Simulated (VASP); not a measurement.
# BRh (P6_3/mmc) in VASP: single point with r2SCAN

Aim: the single point of BRh with r2SCAN.

All numbers are computed with VASP 6.6.1; they aren't measurements. Logs are shortened: lines on timing, memory, paths and dates and some standing lists are left out, and cuts for length are marked.

### Step 1. The cell of the first run

The structure is hexagonal, space group P6_3/mmc (No. 194). The conventional cell has a = 3.377 Å, b = 3.377 Å, c = 4.096 Å, α = 90.00°, β = 90.00°, γ = 120.00°. Within 2.7 Å of B (site symmetry -3m) lie 2 B at 2.05 Å and 6 Rh at 2.20 Å. Rh (site symmetry -6m2) has 6 B at 2.20 Å and 6 Rh at 2.83 Å within 2.9 Å.

### Step 2. Single point, r2SCAN

POSCAR

```
BRh
1.0
    3.3770700000      0.0000000000      0.0000000000
   -1.6885350000      2.9246290000      0.0000000000
    0.0000000000      0.0000000000      4.0956850000
B Rh
2 2
Direct
    0.0000000000      0.0000000000      0.0000000000
    0.0000000000      0.0000000000      0.5000000000
    0.6666670000      0.3333330000      0.7500000000
    0.3333330000      0.6666670000      0.2500000000
```

INCAR.step1

```
PREC = Accurate
ENCUT = 520
ISMEAR = -1
SIGMA = 0.05
LREAL = F
LASPH = T
NELM = 60
NBANDS = 26
GGA = PE
ALGO = Normal
EDIFF = 1E-4
LWAVE = T
LCHARG = F
```

INCAR.step2

```
PREC = Accurate
ENCUT = 520
EDIFF = 1E-6
ISMEAR = -1
SIGMA = 0.05
LREAL = F
LASPH = T
NELM = 60
ALGO = Normal
ISIF = 2
LWAVE = F
LCHARG = T
METAGGA = R2SCAN
LMIXTAU = T
LELF = T
LVHAR = T
NBANDS = 26
ISTART = 1
```

KPOINTS

```
Automatic mesh
0
Gamma
  8 8 6
```

Potentials or basis: VASP PAW PBE potentials, release 64 (B, Rh_pv).

Launch:

```console
$ cat potpaw_PBE.64/B/POTCAR potpaw_PBE.64/Rh_pv/POTCAR > POTCAR
$ cp INCAR.step1 INCAR
$ mpirun -np 1 vasp_std > vasp.out
$ cp INCAR.step2 INCAR
$ mpirun -np 1 vasp_std > vasp.out
```

OUTCAR:

```text
PREC = Accurate
   ENCUT = 520
   EDIFF = 1E-6
   ISMEAR = -1
   LREAL = F
   LASPH = T
   NELM = 60
   ISIF = 2
   METAGGA = R2SCAN
   ISTART = 1

 ion  position               nearest neighbor table
   1  0.000  0.000  0.000-   2 2.05   2 2.05   4 2.20   3 2.20   3 2.20   4 2.20   3 2.20   4 2.20

   2  0.000  0.000  0.500-   1 2.05   1 2.05   4 2.20   3 2.20   3 2.20   4 2.20   3 2.20   4 2.20

   3  0.667  0.333  0.750-   1 2.20   2 2.20   1 2.20   2 2.20   1 2.20   2 2.20   4 2.83   4 2.83
                             4 2.83   4 2.83   4 2.83   4 2.83
   4  0.333  0.667  0.250-   1 2.20   2 2.20   1 2.20   2 2.20   1 2.20   2 2.20   3 2.83   3 2.83
                             3 2.83   3 2.83   3 2.83   3 2.83

  LATTYP: Found a hexagonal cell.
 ALAT       =     3.3770700000
 C/A-ratio  =     1.2127924503

  Lattice vectors:

 A1 = (   3.3770700000,   0.0000000000,   0.0000000000)
 A2 = (  -1.6885350000,   2.9246290000,   0.0000000000)
 A3 = (   0.0000000000,   0.0000000000,   4.0956850000)

Analysis of symmetry for initial positions (statically):
=====================================================================
 Subroutine PRICEL returns:
 Original cell was already a primitive cell.

 Routine SETGRP: Setting up the symmetry group for a
 hexagonal supercell.

 Subroutine GETGRP returns: Found 24 space group operations
 (whereof 12 operations were pure point group operations)
 out of a pool of 24 trial point group operations.

The static configuration has the point symmetry D_3d.
 The point group associated with its full space group is D_6h.

Analysis of symmetry for dynamics (positions and initial velocities):
=====================================================================
 Subroutine PRICEL returns:
 Original cell was already a primitive cell.

 Routine SETGRP: Setting up the symmetry group for a
 hexagonal supercell.

 Subroutine GETGRP returns: Found 24 space group operations
 (whereof 12 operations were pure point group operations)
 out of a pool of 24 trial point group operations.

The dynamic configuration has the point symmetry D_3d.
 The point group associated with its full space group is D_6h.

 Subroutine INISYM returns: Found 24 space group operations
 (whereof 12 operations are pure point group operations),
 and found     1 'primitive' translations

----------------------------------------------------------------------------------------
[... 96 lines left out ...]
   NELM   =     60;   NELMIN=  2; NELMDL=  0     # of ELM steps
   EDIFF  = 0.1E-05   stopping-criterion for ELM
   LREAL  =      F    real-space projection
   EDIFFG = 0.1E-04   stopping-criterion for IOM
   NSW    =      0    number of steps for IOM
   IBRION =     -1    ionic relax: 0-MD 1-quasi-New 2-CG
   NFREE  =      0    steps in history (QN), initial steepest desc. (CG)
   ISIF   =      2    stress and relaxation
   ISYM   =      2    0-nonsym 1-usesym 2-fastsym
   POTIM  = 0.5000    time-step for ionic-motion
   TEBEG  =    0.0;   TEEND  =   0.0 temperature during run
   PSTRESS=    0.0 pullay stress
   NELECT =      36.0000    total number of electrons
   NUPDOWN=      -1.0000    fix difference up-down
   EMIN   =  10.00;   EMAX   =-10.00  energy-range for DOS
   EFERMI =   0.00;   METHOD = LEGACY
   ISMEAR =    -1;   SIGMA  =   0.05  broadening in eV -4-tet -1-fermi 0-gaus
   EFERMI_NEDOS =   21; number of points for ismear=-14 and -15
   IALGO  =     38    algorithm
   IMIX   =      4    mixing-type and parameters
     AMIX     =   0.40;   BMIX     =  1.00
     AMIX_MAG =   1.60;   BMIX_MAG =  1.00
  volume/ion in A,a.u.               =      10.11        68.25
  Fermi-wavevector in a.u.,A,eV,Ry     =   1.574695  2.975743 33.737895  2.479665
  Thomas-Fermi vector in A             =   2.675791
   LORBIT       =      0    0 simple, 1 ext, 2 COOP (PROOUT), +10 PAW based schemes
   METAGGA = R2SCAN    functional components
   LHFCALC =     F    Hartree Fock is set to
   AEXX    =    0.0000 exact exchange contribution
   IVDW    =     0    specifies the selected vdW correction
   LEPSILON=     F    determine dielectric tensor
   LRPA    =     F    only Hartree local field effects (RPA)
 non-spin polarized calculation
  energy-cutoff  :      520.00
  volume of cell :       40.45
 maximum number of plane-waves:      1108
 NGX is ok and might be reduce to    28
   NGX = 13   NGY = 13   NGZ = 15

 number of electron      36.0000010 magnetization

 Free energy of the ion-electron system (eV)
  ---------------------------------------------------
  ext. energy  EPLUGINS =         0.00000000
  ---------------------------------------------------
  free energy    TOTEN  =       -64.68172520 eV

  energy without entropy =      -64.67761074  energy(sigma->0) =      -64.67966797

 E-fermi :  10.9922     XC(G=0): -14.5349

 val. band max:       10.9027069510   @ k =   0.2500   0.1250   0.1667
 cond. band min:      11.0803146701   @ k =   0.1250   0.1250   0.0000
 fundamental gap:      0.1776077191
 Fermi energy:        10.9922136587

 k-point     1 :       0.0000    0.0000    0.0000
  band No.  band energies     occupation
      1     -37.6284      2.00000
      2     -37.6284      2.00000
      3     -37.5199      2.00000
      4     -37.5093      2.00000
      5     -37.5093      2.00000
      6     -37.1353      2.00000
[... 685 lines left out ...]
     25      21.2392      0.00000
     26      21.9017      0.00000

 [... further k-points ...]

------------------------ aborting loop because EDIFF is reached ----------------------------------------

  FORCE on cell =-STRESS in cart. coord.  units (eV):
  Direction    XX          YY          ZZ          XY          YZ          ZX
  --------------------------------------------------------------------------------------
  -------------------------------------------------------------------------------------
  Total       -0.0530197     -0.0530198      0.0504096      0.0000000     -0.0000000      0.0000000
  in kB       -2.0999592     -2.0999601      1.9965768      0.0000000     -0.0000000      0.0000000
  external PRESSURE =      -0.7344475 kB  Pullay stress =       0.0000000 kB

 VOLUME and BASIS-vectors are now :
 -----------------------------------------------------------------------------
  energy-cutoff  :      520.00
  volume of cell :       40.45
      direct lattice vectors                 reciprocal lattice vectors
     3.377070000  0.000000000  0.000000000     0.296114679  0.170961855  0.000000000
    -1.688535000  2.924629000  0.000000000     0.000000000  0.341923711  0.000000000
     0.000000000  0.000000000  4.095685000     0.000000000  0.000000000  0.244159402

 POSITION                                       TOTAL-FORCE (eV/Angst)
 -----------------------------------------------------------------------------------
      0.00000      0.00000      0.00000        -0.000000      0.000000     -0.000000
      0.00000      0.00000      2.04784        -0.000000      0.000000     -0.000000
      1.68854      0.97488      3.07176        -0.000000      0.000000      0.000000
     -0.00000      1.94975      1.02392         0.000000     -0.000000      0.000000
 -----------------------------------------------------------------------------------
    total drift:                               -0.000000      0.000000      0.000000

  FREE ENERGIE OF THE ION-ELECTRON SYSTEM (eV)
  ---------------------------------------------------
  free  energy   TOTEN  =       -64.6817251975 eV

  energy  without entropy=      -64.6776107431  energy(sigma->0) =      -64.67966797
```

OUTCAR.step1:

```text
PREC = Accurate
   ENCUT = 520
   ISMEAR = -1
   LREAL = F
   LASPH = T
[... 930 lines left out ...]
      0.00000      0.00000      0.00000        -0.000000      0.000000     -0.000000
      0.00000      0.00000      2.04784        -0.000000      0.000000     -0.000000
      1.68854      0.97488      3.07176         0.000000     -0.000000      0.000000
     -0.00000      1.94975      1.02392        -0.000000      0.000000     -0.000000
 -----------------------------------------------------------------------------------
    total drift:                               -0.000000      0.000000      0.000000

  FREE ENERGIE OF THE ION-ELECTRON SYSTEM (eV)
  ---------------------------------------------------
  free  energy   TOTEN  =       -29.4890130391 eV

  energy  without entropy=      -29.4846588268  energy(sigma->0) =      -29.48683593
```

Run time: 2 min. Hardware: 1 thread of Intel Xeon Platinum 8488C (Sapphire Rapids), shared host; peak memory 0.19 GiB.

Results:

- Free energy: -64.6817 eV
- Pressure: -0.1 GPa
- Band gap on the k mesh: zero (bands 18 and 19 overlap by 1.26 eV)

Stress tensor (GPa, compression positive):
```
-0.21  0.00  0.00
 0.00 -0.21  0.00
 0.00  0.00  0.20
```

Caveat: the PAW data sets were made with another functional, which shifts forces and pressure a little.

The gap in the log of VASP goes by the Fermi energy; the results here count the filled bands.